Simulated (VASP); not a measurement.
Input of a VASP 6.6.1 run:

The input run.py:

```python
from ase.calculators.vasp import Vasp
from ase.io import read
from ase.optimize import LBFGS

atoms = read('POSCAR')
calc = Vasp(
    directory='calc',
    xc='r2scan',
    pp='PBE',
    setups='recommended',
    prec='Accurate',
    encut=520,
    ediff=1e-07,
    ismear=1,
    sigma=0.1,
    lreal=False,
    lasph=True,
    nelm=60,
    algo='Normal',
    isif=2,
    lwave=True,
    lcharg=False,
    lmixtau=True,
    kpts=[9, 9, 9],
    gamma=True,
)
atoms.calc = calc
opt = LBFGS(atoms, trajectory='relax.traj')
converged = opt.run(fmax=0.02, steps=40)
print('converged:', converged)

print('energy (eV):', atoms.get_potential_energy())
print('free energy (eV):', atoms.get_potential_energy(force_consistent=True))
print('forces (eV/A):')
print(atoms.get_forces())
print('stress (eV/A^3, Voigt):', atoms.get_stress())
print('Fermi level (eV):', calc.get_fermi_level())
print('cell (A, degrees):', atoms.cell.cellpar())
print('volume (A^3):', atoms.get_volume())
print('scaled positions:')
print(atoms.get_scaled_positions())
```

POSCAR

```
AlOs
1.0
    2.9979119800      0.0000000000      0.0000000000
    0.0000000000      2.9979119800      0.0000000000
    0.0000000000      0.0000000000      2.9979119800
Os Al
1 1
Direct
    0.4955530000      0.5048010000      0.5187120000
   -0.0133780000     -0.0094310000      0.0035820000
```

Potentials or basis: VASP PAW PBE potentials, release 64 (Os, Al).

Command:

```sh
$ python run.py
```

**Question.** Estimate the band gap on the k mesh.

**Answer.** None (metal or under the smearing width).

**Question.** Predict the energy gained by relaxing.

**Answer.** 11.1 meV/atom.

Final structure:
```
Os Al
1.0
     2.99791    0.00000    0.00000
     0.00000    2.99791    0.00000
     0.00000    0.00000    2.99791
Os Al
1 1
Direct
  0.49113 0.49775 0.51123
  0.99105 0.99762 0.01107
```

Caveat: the PAW data sets were made with another functional, which shifts forces and pressure a little. Spin-orbit coupling is left out, which matters for the levels of Os.

Timing: the r2SCAN relaxation behind this (2 atoms in its input) took 13 min (wall time) on one MPI rank of AMD EPYC 7R13 (Zen 3). The host was shared with other jobs.
